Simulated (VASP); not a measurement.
Input of a VASP 6.6.1 run:

The input INCAR:

```
SYSTEM = SrMg2
  PREC = Accurate
  ENCUT = 600
  EDIFF = 1E-6
  ISMEAR = -1
  SIGMA = 0.05
  LREAL = .FALSE.
  LASPH = .TRUE.
  NELM = 80
  ALGO = Normal
  ISIF = 3
  LWAVE = .FALSE.
  LCHARG = .FALSE.
  GGA = RE
  IBRION = 2
  NSW = 60
  EDIFFG = -0.01
```

Contents of KPOINTS:

```
Automatic mesh
0
G
  8 8 2
  0 0 0
```

Contents of POSCAR:

```
SrMg2
1.0
    3.7163379493      0.0000000000      0.0000000000
   -1.8581689747      3.2184430732      0.0000000000
    0.0000000000      0.0000000000     16.8646130000
Sr Mg
2 4
Direct
    0.6666666667      0.3333333333      0.7500000000
    0.3333333333      0.6666666667      0.2500000000
    0.3333333333      0.6666666667      0.5736380000
    0.3333333333      0.6666666667      0.9263620000
    0.6666666667      0.3333333333      0.0736380000
    0.6666666667      0.3333333333      0.4263620000
```

Potentials or basis: VASP PAW PBE potentials, release 64 (Sr_sv, Mg).

Launch:

```sh
$ cat potpaw_PBE.64/Sr_sv/POTCAR potpaw_PBE.64/Mg/POTCAR > POTCAR
$ mpirun -np 1 vasp_std > vasp.out
```

**Question.** Predict the relaxed cell.

**Answer.** a = 3.805 Å, b = 3.805 Å, c = 16.625 Å, α = 90.00°, β = 90.00°, γ = 120.00°.

**Question.** Estimate the space group after relaxing (to 0.05 Å).

**Answer.** P6_3/mmc (No. 194).

Forces in eV/Å, atoms in the order of the input:
```
Sr   0.000  0.000  0.000
Sr   0.000  0.000  0.000
Mg   0.000  0.000 -0.005
Mg   0.000  0.000  0.005
Mg   0.000  0.000 -0.005
Mg   0.000  0.000  0.005
```

Caveat: the PAW data sets were made with another functional, which shifts forces and pressure a little.

The revPBE cell relaxation behind this (6 atoms in its input) took 7.2 min on one MPI rank of Intel Xeon Platinum 8488C (Sapphire Rapids). The host was shared with other jobs.
